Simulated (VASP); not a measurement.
# TiPd3 (Pm-3m) in VASP: a series of runs

TiPd3 is run at these levels: r2SCAN; tasks: relaxation of the atoms.

All numbers are computed with VASP 6.6.1; they aren't measurements. Logs are shortened: lines on timing, memory, paths and dates and some standing lists are left out, and cuts for length are marked.

## Step 1: The cell of the first run

It takes space group Pm-3m (No. 221, cubic). The conventional cell has a = 3.843 Å, b = 3.843 Å, c = 3.843 Å, α = 90.00°, β = 90.00°, γ = 90.00°. Within 3.6 Å of Ti (site symmetry m-3m) lie 12 Pd at 2.72 Å. Within 3.6 Å of Pd (site symmetry 4/mmm) lie 4 Ti at 2.72 Å and 8 Pd at 2.72 Å.

## Step 2: Relaxation of the atoms, r2SCAN

POSCAR reads:

```
TiPd3
1.0
    3.8427404900      0.0000000000      0.0000000000
    0.0000000000      3.8427404900      0.0000000000
    0.0000000000      0.0000000000      3.8427404900
Ti Pd
1 3
Direct
    0.0000000000      0.0000000000      0.0000000000
    0.0000000000      0.5000000000      0.5000000000
    0.5000000000      0.0000000000      0.5000000000
    0.5000000000      0.5000000000      0.0000000000
```

INCAR.step1 reads:

```
PREC     = Accurate       # precision mode
ENCUT    = 520            # plane-wave cutoff, eV
ISMEAR   = -1             # smearing method
SIGMA    = 0.1            # smearing width, eV
LREAL    = F              # projectors in reciprocal space
LASPH    = T              # aspherical terms in the spheres
NELM     = 100            # most SCF steps
GGA      = PE             # functional
ALGO     = Normal         # electronic algorithm
EDIFF    = 1E-4           # SCF threshold, eV
LWAVE    = T              # write WAVECAR
LCHARG   = F              # write CHGCAR
```

INCAR.step2 reads:

```
PREC     = Accurate       # precision mode
ENCUT    = 520            # plane-wave cutoff, eV
EDIFF    = 1E-7           # SCF threshold, eV
ISMEAR   = -1             # smearing method
SIGMA    = 0.1            # smearing width, eV
LREAL    = F              # projectors in reciprocal space
LASPH    = T              # aspherical terms in the spheres
NELM     = 100            # most SCF steps
ALGO     = Normal         # electronic algorithm
ISIF     = 2              # what is computed and relaxed
LWAVE    = F              # write WAVECAR
LCHARG   = F              # write CHGCAR
METAGGA  = R2SCAN         # meta-GGA
LMIXTAU  = T            
IBRION   = 2              # ionic algorithm
NSW      = 50             # ionic steps
EDIFFG   = -0.01          # ionic threshold
ISTART   = 1
```

KPOINTS reads:

```
regular mesh
0
Gamma
  9 9 9
```

Potentials or basis: VASP PAW PBE potentials, release 64 (Ti_sv, Pd).

Started as:

```sh
$ cat potpaw_PBE.64/Ti_sv/POTCAR potpaw_PBE.64/Pd/POTCAR > POTCAR
$ cp INCAR.step1 INCAR
$ mpirun -np 1 vasp_std > vasp.out
$ cp INCAR.step2 INCAR
$ mpirun -np 1 vasp_std > vasp.out
```

OUTCAR:

```text
PREC = Accurate
   ENCUT = 520
   EDIFF = 1E-7
   ISMEAR = -1
   LREAL = F
   LASPH = T
   NELM = 100
   ISIF = 2
   METAGGA = R2SCAN
   IBRION = 2
   NSW = 50
   EDIFFG = -0.01
   ISTART = 1

 ion  position               nearest neighbor table
   1  0.000  0.000  0.000-   2 2.72   3 2.72   4 2.72   2 2.72   3 2.72   2 2.72   4 2.72   2 2.72
                             3 2.72   4 2.72   3 2.72   4 2.72
   2  0.000  0.500  0.500-   1 2.72   3 2.72   4 2.72   1 2.72   4 2.72   1 2.72   3 2.72   1 2.72
                             3 2.72   4 2.72   4 2.72   3 2.72
   3  0.500  0.000  0.500-   1 2.72   2 2.72   4 2.72   1 2.72   4 2.72   2 2.72   4 2.72   4 2.72
                             1 2.72   2 2.72   1 2.72   2 2.72
   4  0.500  0.500  0.000-   1 2.72   2 2.72   3 2.72   2 2.72   3 2.72   1 2.72   3 2.72   3 2.72
                             1 2.72   2 2.72   2 2.72   1 2.72

  LATTYP: Found a simple cubic cell.
 ALAT       =     3.8427404900

  Lattice vectors:

 A1 = (   3.8427404900,   0.0000000000,   0.0000000000)
 A2 = (   0.0000000000,   3.8427404900,   0.0000000000)
 A3 = (   0.0000000000,   0.0000000000,   3.8427404900)

Analysis of symmetry for initial positions (statically):
=====================================================================
 Subroutine PRICEL returns:
 Original cell was already a primitive cell.

 Routine SETGRP: Setting up the symmetry group for a
 simple cubic supercell.

 Subroutine GETGRP returns: Found 48 space group operations
 (whereof 48 operations were pure point group operations)
 out of a pool of 48 trial point group operations.

The static configuration has the point symmetry O_h .

Analysis of symmetry for dynamics (positions and initial velocities):
=====================================================================
 Subroutine PRICEL returns:
 Original cell was already a primitive cell.

 Routine SETGRP: Setting up the symmetry group for a
 simple cubic supercell.

 Subroutine GETGRP returns: Found 48 space group operations
 (whereof 48 operations were pure point group operations)
 out of a pool of 48 trial point group operations.

The dynamic configuration has the point symmetry O_h .

 Subroutine INISYM returns: Found 48 space group operations
 (whereof 48 operations are pure point group operations),
 and found     1 'primitive' translations

----------------------------------------------------------------------------------------

                                     Primitive cell

  volume of cell :      56.7444

  direct lattice vectors                    reciprocal lattice vectors
     3.842740490  0.000000000  0.000000000     0.260230948  0.000000000  0.000000000
     0.000000000  3.842740490  0.000000000     0.000000000  0.260230948  0.000000000
     0.000000000  0.000000000  3.842740490     0.000000000  0.000000000  0.260230948

  length of vectors
     3.842740490  3.842740490  3.842740490     0.260230948  0.260230948  0.260230948

  position of ions in fractional coordinates (direct lattice)
     0.000000000  0.000000000  0.000000000
     0.000000000  0.500000000  0.500000000
     0.500000000  0.000000000  0.500000000
     0.500000000  0.500000000  0.000000000

  ion indices of the primitive-cell ions
   primitive index   ion index
                 1           1
                 2           2
                 3           3
                 4           4

----------------------------------------------------------------------------------------

 KPOINTS: regular mesh

Automatic generation of k-mesh.
 Grid dimensions read from file:
 generate k-points for:    9    9    9

 Generating k-lattice:

  Cartesian coordinates                     Fractional coordinates (reciprocal lattice)
     0.028914550  0.000000000  0.000000000     0.111111111  0.000000000  0.000000000
     0.000000000  0.028914550  0.000000000     0.000000000  0.111111111  0.000000000
     0.000000000  0.000000000  0.028914550     0.000000000  0.000000000  0.111111111

  Length of vectors
     0.028914550  0.028914550  0.028914550

  Shift w.r.t. Gamma in fractional coordinates (k-lattice)
     0.000000000  0.000000000  0.000000000

 Subroutine IBZKPT returns following result:
 ===========================================

 Found     35 irreducible k-points:

 Following reciprocal coordinates:
            Coordinates               Weight
  0.000000  0.000000  0.000000      1.000000
  0.111111  0.000000  0.000000      6.000000
  0.222222  0.000000  0.000000      6.000000
  0.333333  0.000000  0.000000      6.000000
  0.444444  0.000000  0.000000      6.000000
  0.111111  0.111111  0.000000     12.000000
[... 16 lines left out ...]
  0.333333  0.333333  0.111111     24.000000
  0.444444  0.333333  0.111111     48.000000
 [... further k-points ...]
   k-points           NKPTS =     35   k-points in BZ     NKDIM =     35   number of bands    NBANDS=     25
   number of dos      NEDOS =    301   number of ions     NIONS =      4
   total plane-waves  NPLWV =  27000
   dimension x,y,z NGX =    30 NGY =   30 NGZ =   30
   dimension x,y,z NGXF=    60 NGYF=   60 NGZF=   60
   ions per type =               1   3
   NGX,Y,Z   is equivalent  to a cutoff of  12.98, 12.98, 12.98 a.u.
   NGXF,Y,Z  is equivalent  to a cutoff of  25.96, 25.96, 25.96 a.u.
 SYSTEM =  unknown system
   PREC   = accura    normal or accurate (medium, high low for compatibility)
   ISTART =      1    job   : 0-new  1-cont  2-samecut
   ICHARG =      0    charge: 1-file 2-atom 10-const
   ISPIN  =      1    spin polarized calculation?
   LNONCOLLINEAR =      F non collinear calculations
   LSORBIT =      F    spin-orbit coupling
   LASPH  =      T    aspherical Exc in radial PAW
   ENCUT  =  520.0 eV  38.22 Ry    6.18 a.u.   7.14  7.14  7.14*2*pi/ulx,y,z
   NELM   =    100;   NELMIN=  2; NELMDL=  0     # of ELM steps
   EDIFF  = 0.1E-06   stopping-criterion for ELM
   LREAL  =      F    real-space projection
   EDIFFG = -.1E-01   stopping-criterion for IOM
   NSW    =     50    number of steps for IOM
   IBRION =      2    ionic relax: 0-MD 1-quasi-New 2-CG
   NFREE  =      1    steps in history (QN), initial steepest desc. (CG)
   ISIF   =      2    stress and relaxation
   ISYM   =      2    0-nonsym 1-usesym 2-fastsym
   POTIM  = 0.5000    time-step for ionic-motion
   TEBEG  =    0.0;   TEEND  =   0.0 temperature during run
   PSTRESS=    0.0 pullay stress
   NELECT =      42.0000    total number of electrons
   NUPDOWN=      -1.0000    fix difference up-down
   EMIN   =  10.00;   EMAX   =-10.00  energy-range for DOS
   EFERMI =   0.00;   METHOD = LEGACY
   ISMEAR =    -1;   SIGMA  =   0.10  broadening in eV -4-tet -1-fermi 0-gaus
   EFERMI_NEDOS =   21; number of points for ismear=-14 and -15
   IALGO  =     38    algorithm
   IMIX   =      4    mixing-type and parameters
     AMIX     =   0.40;   BMIX     =  1.00
     AMIX_MAG =   1.60;   BMIX_MAG =  1.00
  volume/ion in A,a.u.               =      14.19        95.73
  Fermi-wavevector in a.u.,A,eV,Ry     =   1.480870  2.798438 29.837241  2.192975
  Thomas-Fermi vector in A             =   2.594850
   LORBIT       =      0    0 simple, 1 ext, 2 COOP (PROOUT), +10 PAW based schemes
   METAGGA = R2SCAN    functional components
   LHFCALC =     F    Hartree Fock is set to
   AEXX    =    0.0000 exact exchange contribution
   IVDW    =     0    specifies the selected vdW correction
   LEPSILON=     F    determine dielectric tensor
   LRPA    =     F    only Hartree local field effects (RPA)
 conjugate gradient relaxation of ions
 non-spin polarized calculation
  energy-cutoff  :      520.00
  volume of cell :       56.74
 maximum number of plane-waves:      1551
 NGX is ok and might be reduce to    30
   NGX = 15   NGY = 15   NGZ = 15

 number of electron      42.0000005 magnetization

 Free energy of the ion-electron system (eV)
  ---------------------------------------------------
  ext. energy  EPLUGINS =         0.00000000
  ---------------------------------------------------
  free energy    TOTEN  =       -84.39682523 eV

  energy without entropy =      -84.35310921  energy(sigma->0) =      -84.37496722

 E-fermi :  11.3408     XC(G=0): -14.3067

 val. band max:       11.3289499918   @ k =   0.4444   0.0000   0.0000
 cond. band min:      11.4568080971   @ k =   0.2222   0.0000   0.0000
 fundamental gap:      0.1278581054
 Fermi energy:        11.3407818790

 k-point     1 :       0.0000    0.0000    0.0000
  band No.  band energies     occupation
      1     -49.1968      2.00000
      2     -24.3729      2.00000
      3     -24.3729      2.00000
      4     -24.3729      2.00000
      5       2.9013      2.00000
      6       4.6187      2.00000
[... 17 lines left out ...]
     24      13.3087      0.00000
     25      13.3087      0.00000

 k-point     2 :       0.1111    0.0000    0.0000
  band No.  band energies     occupation
      1     -49.1965      2.00000
      2     -24.3764      2.00000
      3     -24.3734      2.00000
      4     -24.3734      2.00000
      5       3.0635      2.00000
      6       4.7142      2.00000
[... 17 lines left out ...]
     24      12.7596      0.00000
     25      13.3010      0.00000

 k-point     3 :       0.2222    0.0000    0.0000
  band No.  band energies     occupation
      1     -49.1959      2.00000
      2     -24.3852      2.00000
      3     -24.3746      2.00000
      4     -24.3746      2.00000
      5       3.5297      2.00000
      6       4.9785      2.00000
[... 552 lines left out ...]
 k-point    23 :       0.3333    0.3333    0.1111
  band No.  band energies     occupation
      1     -49.1944      2.00000
      2     -24.3939      2.00000
      3     -24.3895      2.00000
      4     -24.3801      2.00000
      5       5.1543      2.00000
      6       5.7136      2.00000
[... 17 lines left out ...]
     24      11.9880      0.00309
     25      12.3102      0.00012

 k-point    24 :       0.4444    0.3333    0.1111
  band No.  band energies     occupation
      1     -49.1941      2.00000
      2     -24.3961      2.00000
      3     -24.3907      2.00000
      4     -24.3808      2.00000
      5       5.5427      2.00000
      6       5.8080      2.00000
[... 17 lines left out ...]
     24      12.1518      0.00060
     25      12.2645      0.00019

 [... further k-points ...]

------------------------ aborting loop because EDIFF is reached ----------------------------------------

  FORCE on cell =-STRESS in cart. coord.  units (eV):
  Direction    XX          YY          ZZ          XY          YZ          ZX
  --------------------------------------------------------------------------------------
  -------------------------------------------------------------------------------------
  Total        3.3986548      3.3986548      3.3986548      0.0000000     -0.0000000      0.0000000
  in kB       95.9609342     95.9609342     95.9609342      0.0000000     -0.0000000      0.0000000
  external PRESSURE =      95.9609342 kB  Pullay stress =       0.0000000 kB

 VOLUME and BASIS-vectors are now :
 -----------------------------------------------------------------------------
  energy-cutoff  :      520.00
  volume of cell :       56.74
      direct lattice vectors                 reciprocal lattice vectors
     3.842740490  0.000000000  0.000000000     0.260230948  0.000000000  0.000000000
     0.000000000  3.842740490  0.000000000     0.000000000  0.260230948  0.000000000
     0.000000000  0.000000000  3.842740490     0.000000000  0.000000000  0.260230948

 POSITION                                       TOTAL-FORCE (eV/Angst)
 -----------------------------------------------------------------------------------
      0.00000      0.00000      0.00000         0.000000      0.000000      0.000000
      0.00000      1.92137      1.92137         0.000000      0.000000      0.000000
      1.92137      0.00000      1.92137         0.000000      0.000000      0.000000
      1.92137      1.92137      0.00000         0.000000      0.000000      0.000000
 -----------------------------------------------------------------------------------
    total drift:                                0.000000      0.000000     -0.000000

  FREE ENERGIE OF THE ION-ELECTRON SYSTEM (eV)
  ---------------------------------------------------
  free  energy   TOTEN  =       -84.3968252289 eV

  energy  without entropy=      -84.3531092105  energy(sigma->0) =      -84.37496722

 reached required accuracy - stopping structural energy minimisation
```

It took 2.2 min on 1 thread of Intel Xeon Platinum 8559C (Emerald Rapids), shared host; peak memory 0.2 GiB.

What came out:

```yaml
Free_energy: -84.3968 eV
Pressure_after_relaxing: 9.6 GPa
Band_gap_on_the_k_mesh: zero (bands 21 and 22 overlap by 1.38 eV)
```

Final structure:
```cif
data_structure
_symmetry_space_group_name_H-M 'P 1'
_symmetry_Int_Tables_number 1
_cell_length_a 3.8427
_cell_length_b 3.8427
_cell_length_c 3.8427
_cell_angle_alpha 90.000
_cell_angle_beta 90.000
_cell_angle_gamma 90.000
_cell_volume 56.74
loop_
_atom_site_label
_atom_site_type_symbol
_atom_site_fract_x
_atom_site_fract_y
_atom_site_fract_z
_atom_site_occupancy
Ti1 Ti 0.00000 0.00000 0.00000 1
Pd1 Pd 0.00000 0.50000 0.50000 1
Pd2 Pd 0.50000 0.00000 0.50000 1
Pd3 Pd 0.50000 0.50000 0.00000 1
```

Caveat: the relaxation stopped at its first step, so nothing moved; the PAW data sets were made with another functional, which shifts forces and pressure a little.

## Step 3: Relaxation of the atoms, r2SCAN

This run uses another cell than the first one, of 14.78 Å³/atom.

POSCAR reads:

```
TiPd3
1.0
    3.8953873100      0.0000000000      0.0000000000
    0.0000000000      3.8953873100      0.0000000000
    0.0000000000      0.0000000000      3.8953873100
Ti Pd
1 3
Direct
    0.0000000000      0.0000000000      0.0000000000
    0.0000000000      0.5000000000      0.5000000000
    0.5000000000      0.0000000000      0.5000000000
    0.5000000000      0.5000000000      0.0000000000
```

INCAR.step1 reads:

```
SYSTEM = TiPd3
ALGO = Normal
EDIFF = 1E-4
ENCUT = 520
GGA = PE
ISMEAR = -1
LASPH = .TRUE.
LCHARG = .FALSE.
LREAL = .FALSE.
LWAVE = .TRUE.
NELM = 60
PREC = Accurate
SIGMA = 0.1
```

INCAR.step2 reads:

```
SYSTEM = TiPd3
ALGO = Normal
EDIFF = 1E-7
EDIFFG = -0.01
ENCUT = 520
IBRION = 2
ISIF = 2
ISMEAR = -1
ISTART = 1
LASPH = .TRUE.
LCHARG = .FALSE.
LMIXTAU = .TRUE.
LREAL = .FALSE.
LWAVE = .FALSE.
METAGGA = R2SCAN
NELM = 60
NSW = 50
PREC = Accurate
SIGMA = 0.1
```

KPOINTS reads:

```
k-points
0
G
  9 9 9
  0 0 0
```

Potentials or basis: VASP PAW PBE potentials, release 64 (Ti_sv, Pd).

Started as:

```sh
$ cat potpaw_PBE.64/Ti_sv/POTCAR potpaw_PBE.64/Pd/POTCAR > POTCAR
$ cp INCAR.step1 INCAR
$ mpirun -np 1 vasp_std > vasp.out
$ cp INCAR.step2 INCAR
$ mpirun -np 1 vasp_std > vasp.out
```

It took 1.9 min on 1 thread of Intel Xeon 6975P-C (Granite Rapids), shared host; peak memory 0.19 GiB.

Results (log left out):

- Free energy: -84.4699 eV
- Pressure after relaxing: 0.5 GPa
- Band gap on the k mesh: zero (bands 21 and 22 overlap by 1.28 eV)

Final structure:
```cif
data_structure
_symmetry_space_group_name_H-M 'P 1'
_symmetry_Int_Tables_number 1
_cell_length_a 3.8954
_cell_length_b 3.8954
_cell_length_c 3.8954
_cell_angle_alpha 90.000
_cell_angle_beta 90.000
_cell_angle_gamma 90.000
_cell_volume 59.11
loop_
_atom_site_label
_atom_site_type_symbol
_atom_site_fract_x
_atom_site_fract_y
_atom_site_fract_z
_atom_site_occupancy
Ti1 Ti 0.00000 0.00000 0.00000 1
Pd1 Pd 0.00000 0.50000 0.50000 1
Pd2 Pd 0.50000 0.00000 0.50000 1
Pd3 Pd 0.50000 0.50000 0.00000 1
```

Levels at points of the mesh, in eV from the Fermi level:
```tsv
k point	band 18	band 19	band 20	band 21	band 22	band 23	band 24	band 25
(0.00, 0.00, 0.00)	-0.61	-0.61	-0.61	1.29	1.29	1.85	1.85	1.85
```

Caveat: the relaxation stopped at its first step, so nothing moved; the PAW data sets were made with another functional, which shifts forces and pressure a little.

The gap in the log of VASP goes by the Fermi energy; the results here count the filled bands.